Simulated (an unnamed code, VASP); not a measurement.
# Cross-check of CoSi2 between VASP and the unnamed code, part 2 of 2

Aim: how closely do two programs agree when they are given the same cell, functional and k mesh? The cell is taken from a series of runs on this material, whose earlier steps may have relaxed, scaled, displaced or heated it; both programs get it as it stands.

VASP 6.6.1 and the unnamed code.

So far: The starting structure; VASP: zone-centre phonons, PBEsol.

### Step 3. The unnamed code: zone-centre phonons, PBEsol

Level of this step: the unnamed code beside VASP: Kohn-Sham DFT, plane waves, PBEsol (unnamed code).

The unnamed code runs on its PAW soft_1 files.

The same cell, functional, mesh and smearing now go to the unnamed code, which takes its cutoff from its data sets.

The input, input.yaml:

```yaml
crystal:
  lattice:
    - [-0.1195858578, 2.6429401671, 2.6429401671]
    - [2.6429401671, -0.1195858578, 2.6429401671]
    - [2.6429401671, 2.6429401671, -0.1195858578]
  atoms:
    - { symbol: Si, position: [0.2566917678, 0.2566917678, 0.2566917678] }
    - { symbol: Si, position: [0.7433082322, 0.7433082322, 0.7433082322] }
    - { symbol: Co, position: [0.0, 0.0, 0.0] }
kpoints:
  mp_grid: { grid: [16, 16, 16] }
hamiltonian:
  xc: pbesol
  pseudopotentials: { kind: paw, paw: { folder: soft_1 }, xc_functional: pbe }
scf:
  occupations: { method: methfessel_paxton, width: 0.2 }
output:
  eigenvalues: true
phonons:
  method: dfpt
```

Started as:

```bash
$ dft run input.yaml --threads 4 --pin off --max-ram 10240MiB --backend cpu --events-out ev --progress --plain --runs-dir out
```

Numbers of over 12 decimals in the logs are rounded to 6 here.

Log:

```text
Engine: dft, x86_64-unknown-linux-gnu
Pseudopotentials: kind: paw
Pseudopotential: Si, paw, valence charge 4, recommended cutoff 420 eV (normal), soft_1/Si.paw
Pseudopotential: Co, paw, valence charge 17, recommended cutoff 420 eV (normal), soft_1/Co.paw
Functional definition: PBEsol
  exchange = pbesol_x
  correlation = pbesol_c
Crystal: 3 atoms, lattice volume = 39.427 Å³
Basis set: ecut = 420 eV, 765 PW (Γ), exchange–correlation on 50×50×50 points (8 copies of the dense FFT grid, shifted against one another)
Bands: 17, of which v1, the nominal top of the filled ones, is band 13 counted from 1 (12 counted from 0)
Symmetry: 12 space group operations
k-points: 1098 of 4096 (irreducible under 2 space group operations, time reversal used)
Non-local potential: Si, projectors of the file, l = 0: 2, l = 1: 2, l = 2: 1
Non-local potential: Co, projectors of the file, l = 0: 3, l = 1: 2, l = 2: 3, l = 3: 1
PAW form: soft (Blöchl's): semilocal exchange-correlation on the pseudo side does not see the compensation charge
PAW frozen core: Si, regenerated for the run's functional, and the local potential with it (the file was generated under x = pbe(κ = 0.804, μ = 0.219515), c = pbe(β = 0.066725))
PAW frozen core: Co, regenerated for the run's functional, and the local potential with it (the file was generated under x = pbe(κ = 0.804, μ = 0.219515), c = pbe(β = 0.066725))
PAW one-centre angular grid: Si, 110 points (default); XC on 64 Gauss nodes
PAW one-centre angular grid: Co, 590 points (default); XC on 64 Gauss nodes
Initial density: superposition of atomic densities (chi_scale 0.1, normalization cell, long waves kept (reshape's long-wave potential 0.00 eV rms))
Initial wavefunctions: pseudopotential atomic-orbital guess
Functional: x = pbesol(κ = 0.804, μ = 0.123457), c = pbesol(β = 0.046)
SCF iter   1: F=—  HF=-6338.902723 eV  |F-HF|=—  |Δ(HF+E_count)|=         —  Δρ=1.43e-1  dr2=8.99e0  ethr=3.10e-3  ⟨swp⟩=5.2  Hψ=94923  notcnv=0
preconditioner: auto → Kerker (q_TF=auto, 2.529 Å⁻¹)  [metal: Δε(μ)=0.018 eV  Ē_g=8.535 eV  σ=0.200 eV  W_gap=0.08  n_scr=14 (ndim 8)  ℏωp=24.4 eV  f_vac=0.000  D(μ)=0.85/eV (n_scr^D=0)]
SCF iter   2: F=—  HF=-6338.099658 eV  |F-HF|=—  |Δ(HF+E_count)|=   8.03e-1  S|Δr|=    0.00e0  Δρ=5.95e-2  dr2=2.19e0  ethr=3.10e-3  ⟨swp⟩=2.2  Hψ=36706  notcnv=0  defer=184
SCF iter   3: F=—  HF=-6337.626121 eV  |F-HF|=—  |Δ(HF+E_count)|=   4.74e-1  S|Δr|=    0.00e0  Δρ=2.01e-2  dr2=2.33e-1  ethr=3.10e-3  ⟨swp⟩=2.1  Hψ=32671  notcnv=0  defer=184
SCF iter   4: F=—  HF=-6337.598898 eV  |F-HF|=—  |Δ(HF+E_count)|=   2.72e-2  S|Δr|=    0.00e0  Δρ=9.98e-3  dr2=2.85e-2  ethr=9.32e-4  ⟨swp⟩=1.1  Hψ=27472  notcnv=0  defer=143
SCF iter   5: F=—  HF=-6337.597772 eV  |F-HF|=—  |Δ(HF+E_count)|=   1.13e-3  S|Δr|=    0.00e0  Δρ=3.93e-3  dr2=7.48e-3  ethr=1.14e-4  ⟨swp⟩=1.1  Hψ=19114  notcnv=0  defer=141
SCF iter   6: F=—  HF=-6337.596844 eV  |F-HF|=—  |Δ(HF+E_count)|=   9.28e-4  S|Δr|=    0.00e0  Δρ=9.34e-4  dr2=5.79e-4  ethr=2.99e-5  ⟨swp⟩=1.0  Hψ=18523  notcnv=0  defer=141
SCF iter   7: F=—  HF=-6337.596826 eV  |F-HF|=—  |Δ(HF+E_count)|=   1.85e-5  S|Δr|=    0.00e0  Δρ=1.79e-4  dr2=1.92e-5  ethr=2.32e-6  ⟨swp⟩=2.0  Hψ=26487  notcnv=0  defer=141
SCF iter   8: F=—  HF=-6337.596827 eV  |F-HF|=—  |Δ(HF+E_count)|=   1.59e-6  S|Δr|=    0.00e0  Δρ=3.14e-5  dr2=4.03e-7  ethr=7.66e-8  ⟨swp⟩=2.2  Hψ=24055  notcnv=0  defer=141
SCF iter   9: F=—  HF=-6337.596826 eV  |F-HF|=—  |Δ(HF+E_count)|=   1.49e-6  S|Δr|=    0.00e0  Δρ=6.45e-6  dr2=1.53e-8  ethr=1.61e-9  ⟨swp⟩=2.1  Hψ=27249  notcnv=0  defer=141
SCF iter  10: F=—  HF=-6337.596826 eV  |F-HF|=—  |Δ(HF+E_count)|=   1.83e-9  S|Δr|=    0.00e0  Δρ=1.05e-6  dr2=4.44e-10  ethr=6.12e-11  ⟨swp⟩=2.2  Hψ=25899  notcnv=0  defer=141
SCF iter  11: F=—  HF=-6337.596826 eV  |F-HF|=—  |Δ(HF+E_count)|=  2.73e-11  S|Δr|=    0.00e0  Δρ=2.28e-7  dr2=2.05e-11  ethr=1.78e-12  ⟨swp⟩=2.3  Hψ=29291  notcnv=0  defer=141
SCF iter  12: F=-6337.596826 eV  HF=-6337.596826 eV  |F-HF|=9.09e-13  |Δ(HF+E_count)|=    0.00e0  S|Δr|=    0.00e0  Δρ=4.31e-8  dr2=5.34e-13  ethr=1.00e-12  ⟨swp⟩=5.7  Hψ=76968  notcnv=0
SCF 1 converged in 12 iterations: F = -6337.596826 eV  dr2 = 5.34e-13
  greatest PAW one-centre occupation: 1.000 electrons in one spin orbital (limit 2), on the Co atom at site 2 (counted from 0), in its partial waves of l = 1
DFPT response loops at Γ: preconditioner auto → Kerker (q_TF=auto, 2.529 Å⁻¹) (partly filled bands, converged f_vac=0.000); β = 1.00, the filter's whole step (`scf.mixing.beta` (0.50) is not read by the response loops under this deck's `scf.mixing.preconditioner`; to damp them name `kerker` or `kerker_dos`, under which they read `scf.mixing.beta`, and type it under 1.00, their step now; both keys bind the ground state too); Broyden in place of MSR1
SCF converged after 12 iterations
Stability not checked: this state was not tested for a lower state beside it, because cold or Methfessel-Paxton smearing, or corrected tetrahedra, fill the levels in a way that the test cannot read (fill_not_monotonic; see scf.lower_state_search)
Free energy (F): -6337.596826 eV
Harris-Foulkes:  -6337.596826 eV  (|F-HF|=9.09e-13)
Internal energy: -6337.596992 eV  (E = F + TS)
E sigma→0 (E₀):  -6337.596867 eV
Entropy (-TS):   0.000166 eV (0.055 meV/atom)
Fermi energy:    12.373864 eV
Step filling:    the computed levels leave a gap of 0.0015 eV = 0.0 smearing widths at the electron count; against every level under it full and every level over it empty, smearing changes F+E_penalty+E_count by -0.264 meV and its σ→0 estimate by -0.305 meV
--- Per-component energies (eV) ---
  E_band       = -293.915058
  E_kinetic    = 382.279509
  E_local      = -3940.239638  (includes V_loc(G=0)·N_el)
  E_nonlocal   = 480.333569
  E_hartree    = 1782.075609
  E_xc         = -207.207294
  E_vxc        = -219.091566  (∫ρ·V_xc dr)
  E_paw        = -2536.247398  (= ΣΔE_a)
  E_vpaw       = -561.348151  (= ΣTr[D̂ρ^β])
  E_aug_tail   = 0.000044  (compensation charges beyond the density's cutoff)
  E_ewald      = -2298.842934
  E_core_change = 0.251541  (= ΣΔE_core)
  E_smearing   = 0.000166  (= −TS)
  E_closure    = 0.000000  (closes the sum)
  Σ components = -6337.596826   (vs F -6337.596826, Δ=0.00e0)
--- Band table (eV; the first three rows and the last of 1098) ---
  k-point 0: bands = [... 9 lower, 10.5534, 12.6936, 15.3263, 15.3263, 15.4666, 15.4666, 16.0094, 16.9046]
  k-point 1: bands = [... 9 lower, 10.5388, 12.7590, 14.3778, 14.8335, 15.6314, 15.9899, 16.6737, 17.0839]
  k-point 2: bands = [... 9 lower, 10.5031, 12.6818, 13.7160, 14.2912, 15.2953, 16.5741, 16.7704, 17.5198]
  k-point 1097: bands = [... 9 lower, 10.8898, 10.8898, 11.6711, 11.6711, 14.0976, 15.2867, 15.2867, 16.1751]
--- Phonons (Γ-DFPT): 2 representative perturbations + reference, on 1098 of 4096 k-points (Σ response iterations 6) ---
  k mesh reduced under 2 symmetry operations, with k and −k counted as one. Each operation leaves every solved perturbation unchanged. A smaller set is not used because it would not reduce the number of displacements times k-points to solve
  ASR residual: 1.707e-6 → 0.000e0 eV/Å²; symmetrization residual: 3.917e-7 eV/Å²
  ASR residual per site (eV/Å²): 1.29e-6 1.29e-6 1.71e-6
  Γ frequencies (cm⁻¹): 0.00 0.00 0.00 291.29 291.29 294.19 294.19 328.17 335.12
  non-analytic LO–TO correction: not included (Born effective charges unavailable; polar crystals: no LO–TO splitting at Γ)
```

Run time: 2.5 min. Hardware: 4 threads of Intel Xeon at 2.50GHz (Skylake/Cascade Lake), shared host; peak memory 2.2 GiB.

### Step 4. Differences

Known differences besides the potentials themselves: the data sets hold 25 valence electrons in the unnamed code (on its PAW soft_1 files) and 17 in VASP; the cutoff is 420 eV in the unnamed code and 600 eV in VASP; the unnamed code makes its cores anew for this functional, VASP keeps those of its PBE data sets. Total energies have different zeros and are not compared.

Compared:

| quantity | unnamed code | VASP | difference |
| --- | --- | --- | --- |
| optical mode 1 to 2 (cm⁻¹) | 291.3 | 293.2 | -0.65 % |
| optical mode 3 to 4 (cm⁻¹) | 294.2 | 295.0 | -0.26 % |
| optical mode 5 (cm⁻¹) | 328.2 | 328.7 | -0.17 % |
| optical mode 6 (cm⁻¹) | 335.1 | 337.0 | -0.55 % |

Modes are paired by rising frequency, not by their patterns, so a pair may set unlike modes beside each other; they are those without the splitting of longitudinal modes.

### Step 5. Summary of results

| Quantity | Value |
| --- | --- |
| r.m.s. difference of the optical zone-centre modes, each program's sorted by frequency (zone-centre phonons, PBEsol) | 1.4 cm⁻¹ |
| difference in optical mode 1 to 2 (zone-centre phonons, PBEsol) | -0.6 % |

In words: The r.m.s. difference of the optical zone-centre modes, each program's sorted by frequency is 1.4 cm⁻¹ (zone-centre phonons, PBEsol). The data sets hold unlike numbers of valence electrons (25 in the unnamed code and 17 in VASP), so part of the differences may come from the potentials. Among the rows given in per cent, the largest difference of the zone-centre phonons, PBEsol pair is in optical mode 1 to 2, -0.6 %. Such differences can come from data sets, numerical settings and the points named under the comparisons, not from the functional's error against experiment.

[Lines on the potential files, build, host, timing and source positions are cut from VASP's logs without a mark.]

[Logs are printed without paths, hosts, clocks, repeated set-up lines and the standing remarks that a program may print on its own settings, such as how far it seeks lower states.]

[Hosts, paths, dates, database ids (printed as entryN), source tags and the programs' standing remarks are cut or masked in the printed files.]

[VASP runs that did not converge can be left out without a line of their own.]
